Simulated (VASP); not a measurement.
# LiPd in VASP: reference runs

How does LiPd come out in PBE? The cell is run as given.

Everything below comes from runs of VASP 6.6.1. Logs are shortened: lines on timing, memory, paths and dates and some standing lists are left out, and cuts for length are marked.

### 1 The cell of the first run

The cell holds a slab with vacuum, 12 atoms: a = 2.986 Å, b = 4.223 Å, c = 25.557 Å, α = 90.00°, β = 90.00°, γ = 90.00°.

### 2 Single point, PBE (the (1 1 0) slab of LiPd, cut from the database cell, not relaxed)

INCAR reads:

```
ALGO = Normal ; DIPOL = 0.5 0.5 0.500
EDIFF = 1E-7 ; ENCUT = 520
GGA = PE ; IDIPOL = 3
ISIF = 2 ; ISMEAR = -1
LASPH = True ; LCHARG = False
LDIPOL = True ; LREAL = False
LWAVE = False ; NBANDS = 51
NELM = 80 ; PREC = Accurate
SIGMA = 0.05
```

KPOINTS reads:

```
k-points
0
Gamma
  9 6 1
```

POSCAR reads:

```
LiPd
1.0
    2.9860000000      0.0000000000      0.0000000000
    0.0000000000      4.2228416972      0.0000000000
    0.0000000000      0.0000000000     25.5571042431
Li Pd
6 6
Direct
    0.0000000000      0.5000000000      0.2934604769
    0.0000000000      0.0000000000      0.3760762862
    0.0000000000      0.5000000000      0.4586920954
    0.0000000000      0.0000000000      0.5413079046
    0.0000000000      0.5000000000      0.6239237138
    0.0000000000      0.0000000000      0.7065395231
    0.5000000000      0.0000000000      0.2934604769
    0.5000000000      0.5000000000      0.3760762862
    0.5000000000      0.0000000000      0.4586920954
    0.5000000000      0.5000000000      0.5413079046
    0.5000000000      0.0000000000      0.6239237138
    0.5000000000      0.5000000000      0.7065395231
```

Potentials or basis: VASP PAW PBE potentials, release 64 (Li_sv, Pd).

Run with:

```bash
cat potpaw_PBE.64/Li_sv/POTCAR potpaw_PBE.64/Pd/POTCAR > POTCAR
mpirun -np 1 vasp_std > vasp.out
```

OUTCAR:

```text
EDIFF = 1E-7
   ENCUT = 520
   GGA = PE
   ISIF = 2
   ISMEAR = -1
   LASPH = True
   LREAL = False
   NELM = 80
   PREC = Accurate

 ion  position               nearest neighbor table
   1  0.000  0.500  0.293-   7 2.59   7 2.59   7 2.59   7 2.59   8 2.59   8 2.59
   2  0.000  0.000  0.376-   9 2.59   9 2.59   8 2.59   8 2.59   8 2.59   8 2.59   7 2.59   7 2.59

   3  0.000  0.500  0.459-   8 2.59   8 2.59  10 2.59  10 2.59   9 2.59   9 2.59   9 2.59   9 2.59

   4  0.000  0.000  0.541-  11 2.59  11 2.59   9 2.59   9 2.59  10 2.59  10 2.59  10 2.59  10 2.59

   5  0.000  0.500  0.624-  10 2.59  10 2.59  11 2.59  11 2.59  11 2.59  11 2.59  12 2.59  12 2.59

   6  0.000  0.000  0.707-  12 2.59  12 2.59  12 2.59  12 2.59  11 2.59  11 2.59
   7  0.500  0.000  0.293-   1 2.59   1 2.59   1 2.59   1 2.59   2 2.59   2 2.59   8 2.99   8 2.99

   8  0.500  0.500  0.376-   3 2.59   3 2.59   2 2.59   2 2.59   2 2.59   2 2.59   1 2.59   1 2.59
                             9 2.99   9 2.99   7 2.99   7 2.99
   9  0.500  0.000  0.459-   2 2.59   2 2.59   4 2.59   4 2.59   3 2.59   3 2.59   3 2.59   3 2.59
                             8 2.99   8 2.99  10 2.99  10 2.99
  10  0.500  0.500  0.541-   5 2.59   5 2.59   3 2.59   3 2.59   4 2.59   4 2.59   4 2.59   4 2.59
                            11 2.99  11 2.99   9 2.99   9 2.99
  11  0.500  0.000  0.624-   4 2.59   4 2.59   5 2.59   5 2.59   5 2.59   5 2.59   6 2.59   6 2.59
                            10 2.99  10 2.99  12 2.99  12 2.99
  12  0.500  0.500  0.707-   6 2.59   6 2.59   6 2.59   6 2.59   5 2.59   5 2.59  11 2.99  11 2.99

  LATTYP: Found a simple orthorhombic cell.
 ALAT       =     2.9860000000
 B/A-ratio  =     1.4142135624
 C/A-ratio  =     8.5589766387

  Lattice vectors:

 A1 = (   2.9860000000,   0.0000000000,   0.0000000000)
 A2 = (   0.0000000000,   4.2228416972,   0.0000000000)
 A3 = (   0.0000000000,   0.0000000000,  25.5571042431)

Analysis of symmetry for initial positions (statically):
=====================================================================
 Subroutine PRICEL returns:
 Original cell was already a primitive cell.

 Routine SETGRP: Setting up the symmetry group for a
 simple orthorhombic supercell.

 Subroutine GETGRP returns: Found  8 space group operations
 (whereof  4 operations were pure point group operations)
 out of a pool of  8 trial point group operations.

The static configuration has the point symmetry C_2v.
 The point group associated with its full space group is D_2h.

Analysis of symmetry for dynamics (positions and initial velocities):
=====================================================================
 Subroutine PRICEL returns:
 Original cell was already a primitive cell.

 Routine SETGRP: Setting up the symmetry group for a
 simple orthorhombic supercell.

 Subroutine GETGRP returns: Found  8 space group operations
 (whereof  4 operations were pure point group operations)
 out of a pool of  8 trial point group operations.

The dynamic configuration has the point symmetry C_2v.
 The point group associated with its full space group is D_2h.

 Subroutine INISYM returns: Found  8 space group operations
 (whereof  4 operations are pure point group operations),
 and found     1 'primitive' translations

----------------------------------------------------------------------------------------

                                     Primitive cell

  volume of cell :     322.2599

  direct lattice vectors                    reciprocal lattice vectors
     2.986000000  0.000000000  0.000000000     0.334896182  0.000000000  0.000000000
     0.000000000  4.222841697  0.000000000     0.000000000  0.236807361  0.000000000
     0.000000000  0.000000000 25.557104243     0.000000000  0.000000000  0.039128064

  length of vectors
     2.986000000  4.222841697 25.557104243     0.334896182  0.236807361  0.039128064

  position of ions in fractional coordinates (direct lattice)
     0.000000000  0.500000000  0.293460477
     0.000000000  0.000000000  0.376076286
     0.000000000  0.500000000  0.458692095
     0.000000000  0.000000000  0.541307905
     0.000000000  0.500000000  0.623923714
     0.000000000  0.000000000  0.706539523
     0.500000000  0.000000000  0.293460477
     0.500000000  0.500000000  0.376076286
     0.500000000  0.000000000  0.458692095
     0.500000000  0.500000000  0.541307905
     0.500000000  0.000000000  0.623923714
     0.500000000  0.500000000  0.706539523

  ion indices of the primitive-cell ions
   primitive index   ion index
                 1           1
                 2           2
                 3           3
                 4           4
                 5           5
                 6           6
                 7           7
                 8           8
                 9           9
                10          10
                11          11
                12          12

----------------------------------------------------------------------------------------

 KPOINTS: k-points

Automatic generation of k-mesh.
 Grid dimensions read from file:
 generate k-points for:    9    6    1

 Generating k-lattice:

  Cartesian coordinates                     Fractional coordinates (reciprocal lattice)
     0.037210687  0.000000000  0.000000000     0.111111111  0.000000000  0.000000000
     0.000000000  0.039467894  0.000000000     0.000000000  0.166666667  0.000000000
     0.000000000  0.000000000  0.039128064     0.000000000  0.000000000  1.000000000

  Length of vectors
     0.037210687  0.039467894  0.039128064

  Shift w.r.t. Gamma in fractional coordinates (k-lattice)
     0.000000000  0.000000000  0.000000000

 Subroutine IBZKPT returns following result:
 ===========================================

 Found     20 irreducible k-points:

 Following reciprocal coordinates:
            Coordinates               Weight
  0.000000  0.000000  0.000000      1.000000
  0.111111  0.000000  0.000000      2.000000
  0.222222  0.000000  0.000000      2.000000
  0.333333  0.000000  0.000000      2.000000
  0.444444  0.000000  0.000000      2.000000
  0.000000  0.166667  0.000000      2.000000
[... 12 lines left out ...]
  0.333333  0.500000  0.000000      2.000000
  0.444444  0.500000  0.000000      2.000000
   k-points           NKPTS =     20   k-points in BZ     NKDIM =     20   number of bands    NBANDS=     51
   number of dos      NEDOS =    301   number of ions     NIONS =     12
   total plane-waves  NPLWV = 147456
   dimension x,y,z NGX =    24 NGY =   32 NGZ =  192
   dimension x,y,z NGXF=    48 NGYF=   64 NGZF=  384
   ions per type =               6   6
   NGX,Y,Z   is equivalent  to a cutoff of  13.36, 12.60, 12.49 a.u.
   NGXF,Y,Z  is equivalent  to a cutoff of  26.72, 25.20, 24.98 a.u.
 SYSTEM =  unknown system
   PREC   = accura    normal or accurate (medium, high low for compatibility)
   ISTART =      0    job   : 0-new  1-cont  2-samecut
   ICHARG =      2    charge: 1-file 2-atom 10-const
   ISPIN  =      1    spin polarized calculation?
   LNONCOLLINEAR =      F non collinear calculations
   LSORBIT =      F    spin-orbit coupling
   LASPH  =      T    aspherical Exc in radial PAW
   ENCUT  =  520.0 eV  38.22 Ry    6.18 a.u.   5.55  7.85 47.52*2*pi/ulx,y,z
   NELM   =     80;   NELMIN=  2; NELMDL= -5     # of ELM steps
   EDIFF  = 0.1E-06   stopping-criterion for ELM
   LREAL  =      F    real-space projection
   EDIFFG = 0.1E-05   stopping-criterion for IOM
   NSW    =      0    number of steps for IOM
   IBRION =     -1    ionic relax: 0-MD 1-quasi-New 2-CG
   NFREE  =      0    steps in history (QN), initial steepest desc. (CG)
   ISIF   =      2    stress and relaxation
   ISYM   =      2    0-nonsym 1-usesym 2-fastsym
   POTIM  = 0.5000    time-step for ionic-motion
   TEBEG  =    0.0;   TEEND  =   0.0 temperature during run
   PSTRESS=    0.0 pullay stress
   NELECT =      78.0000    total number of electrons
   NUPDOWN=      -1.0000    fix difference up-down
   EMIN   =  10.00;   EMAX   =-10.00  energy-range for DOS
   EFERMI =   0.00;   METHOD = LEGACY
   ISMEAR =    -1;   SIGMA  =   0.05  broadening in eV -4-tet -1-fermi 0-gaus
   EFERMI_NEDOS =   21; number of points for ismear=-14 and -15
   IALGO  =     38    algorithm
   IMIX   =      4    mixing-type and parameters
     AMIX     =   0.40;   BMIX     =  1.00
     AMIX_MAG =   1.60;   BMIX_MAG =  1.00
  volume/ion in A,a.u.               =      26.85       181.23
  Fermi-wavevector in a.u.,A,eV,Ry     =   1.020245  1.927983 14.162290  1.040899
  Thomas-Fermi vector in A             =   2.153803
   LORBIT       =      0    0 simple, 1 ext, 2 COOP (PROOUT), +10 PAW based schemes
   GGA     = PE    functional components
   LHFCALC =     F    Hartree Fock is set to
   AEXX    =    0.0000 exact exchange contribution
   IVDW    =     0    specifies the selected vdW correction
   LEPSILON=     F    determine dielectric tensor
   LRPA    =     F    only Hartree local field effects (RPA)
 non-spin polarized calculation
  energy-cutoff  :      520.00
  volume of cell :      322.26
 maximum number of plane-waves:      8731
 NGX is ok and might be reduce to    24
   NGX = 11   NGY = 15   NGZ = 95

 dipolmoment           0.000000      0.000000      0.000000 electrons x Angstroem

 number of electron      77.9999984 magnetization

 dipolmoment           0.000000      0.000000     -0.000000 electrons x Angstroem

 Free energy of the ion-electron system (eV)
  ---------------------------------------------------
  ext. energy  EPLUGINS =         0.00000000
  ---------------------------------------------------
  free energy    TOTEN  =       -46.14237073 eV

  energy without entropy =      -46.11637627  energy(sigma->0) =      -46.12937350

 E-fermi :   0.8779     XC(G=0):  -6.1629

 val. band max:        0.8697568474   @ k =   0.4444   0.1667   0.0000
 cond. band min:       0.9053773268   @ k =   0.3333   0.5000   0.0000
 fundamental gap:      0.0356204794
 Fermi energy:         0.8778591822

 k-point     1 :       0.0000    0.0000    0.0000
  band No.  band energies     occupation
      1     -44.5038      2.00000
      2     -44.5038      2.00000
      3     -43.7485      2.00000
      4     -43.7461      2.00000
      5     -43.7382      2.00000
      6     -43.7310      2.00000
[... 43 lines left out ...]
     50       6.3767      0.00000
     51       7.1072      0.00000

 k-point     2 :       0.1111    0.0000    0.0000
  band No.  band energies     occupation
      1     -44.5027      2.00000
      2     -44.5027      2.00000
      3     -43.7472      2.00000
      4     -43.7450      2.00000
      5     -43.7371      2.00000
      6     -43.7300      2.00000
[... 43 lines left out ...]
     50       6.6966      0.00000
     51       7.2255      0.00000

 k-point     3 :       0.2222    0.0000    0.0000
  band No.  band energies     occupation
      1     -44.5000      2.00000
      2     -44.5000      2.00000
      3     -43.7441      2.00000
      4     -43.7421      2.00000
      5     -43.7344      2.00000
      6     -43.7272      2.00000
[... 43 lines left out ...]
     50       7.2107      0.00000
     51       7.2600      0.00000
[... 811 lines left out ...]
 k-point    19 :       0.3333    0.5000    0.0000
  band No.  band energies     occupation
      1     -44.4970      2.00000
      2     -44.4970      2.00000
      3     -43.7375      2.00000
      4     -43.7375      2.00000
      5     -43.7301      2.00000
      6     -43.7301      2.00000
[... 43 lines left out ...]
     50       7.2292      0.00000
     51       7.4218      0.00000

 k-point    20 :       0.4444    0.5000    0.0000
  band No.  band energies     occupation
      1     -44.4952      2.00000
      2     -44.4952      2.00000
      3     -43.7356      2.00000
      4     -43.7356      2.00000
      5     -43.7283      2.00000
      6     -43.7283      2.00000
[... 43 lines left out ...]
     50       6.3647      0.00000
     51       7.4733      0.00000

------------------------ aborting loop because EDIFF is reached ----------------------------------------

 vacuum level on the upper side and lower side of the slab       (xc-potential included)        -0.115        -0.115

  FORCE on cell =-STRESS in cart. coord.  units (eV):
  Direction    XX          YY          ZZ          XY          YZ          ZX
  --------------------------------------------------------------------------------------
  -------------------------------------------------------------------------------------
  Total       -1.3935461      0.1024897     -0.4049448      0.0000000      0.0000000      0.0000000
  in kB       -6.9282838      0.5095474     -2.0132613      0.0000000      0.0000000      0.0000000
  external PRESSURE =      -2.8106659 kB  Pullay stress =       0.0000000 kB

 VOLUME and BASIS-vectors are now :
 -----------------------------------------------------------------------------
  energy-cutoff  :      520.00
  volume of cell :      322.26
      direct lattice vectors                 reciprocal lattice vectors
     2.986000000  0.000000000  0.000000000     0.334896182  0.000000000  0.000000000
     0.000000000  4.222841697  0.000000000     0.000000000  0.236807361  0.000000000
     0.000000000  0.000000000 25.557104243     0.000000000  0.000000000  0.039128064

 POSITION                                       TOTAL-FORCE (eV/Angst)
 -----------------------------------------------------------------------------------
      0.00000      2.11142      7.50000         0.000000      0.000000     -0.232514
      0.00000      0.00000      9.61142         0.000000      0.000000     -0.063769
      0.00000      2.11142     11.72284         0.000000      0.000000      0.024239
      0.00000      0.00000     13.83426         0.000000      0.000000     -0.024239
      0.00000      2.11142     15.94568         0.000000      0.000000      0.063769
      0.00000      0.00000     18.05710         0.000000      0.000000      0.232514
      1.49300      0.00000      7.50000         0.000000      0.000000      0.317770
      1.49300      2.11142      9.61142         0.000000      0.000000     -0.055330
      1.49300      0.00000     11.72284         0.000000      0.000000      0.025873
      1.49300      2.11142     13.83426         0.000000      0.000000     -0.025873
      1.49300      0.00000     15.94568         0.000000      0.000000      0.055330
      1.49300      2.11142     18.05710         0.000000      0.000000     -0.317770
 -----------------------------------------------------------------------------------
    total drift:                                0.000000      0.000000      0.000000

  FREE ENERGIE OF THE ION-ELECTRON SYSTEM (eV)
  ---------------------------------------------------
  free  energy   TOTEN  =       -46.1423707275 eV

  energy  without entropy=      -46.1163762667  energy(sigma->0) =      -46.12937350

 vacuum level on the upper side and lower side of the slab         5.016         5.016
```

Wall time 6.5 min (1 thread of Intel Xeon 6975P-C (Granite Rapids), shared host); peak memory 0.5 GiB.

What came out:

| Quantity | Value |
| --- | --- |
| Free energy | -46.1424 eV |
| Largest force | 0.318 eV/Å |
| Band gap on the k mesh | none (metal or under the smearing width) |

Forces on the atoms (eV/Å):
```
Li   0.000  0.000 -0.233
Li   0.000  0.000 -0.064
Li   0.000  0.000  0.024
Li   0.000  0.000 -0.024
Li   0.000  0.000  0.064
Li   0.000  0.000  0.233
Pd   0.000  0.000  0.318
Pd   0.000  0.000 -0.055
Pd   0.000  0.000  0.026
Pd   0.000  0.000 -0.026
Pd   0.000  0.000  0.055
Pd   0.000  0.000 -0.318
```

Levels at points of the mesh, in eV from the Fermi level:
```csv
k point,band 36,band 37,band 38,band 39,band 40,band 41,band 42,band 43,band 44,band 45
"(0.00, 0.00, 0.00)",-0.87,-0.81,-0.80,-0.75,-0.41,-0.34,0.67,1.28,1.81,2.79
"(0.00, 0.50, 0.00)",-0.94,-0.79,-0.79,-0.69,-0.69,-0.14,-0.14,1.01,1.01,2.54
```

Caveat: the cutoff is under 1.25 times the usual one of these potentials, so pressure, stress and relaxed cells hold a basis-set (Pulay) error.
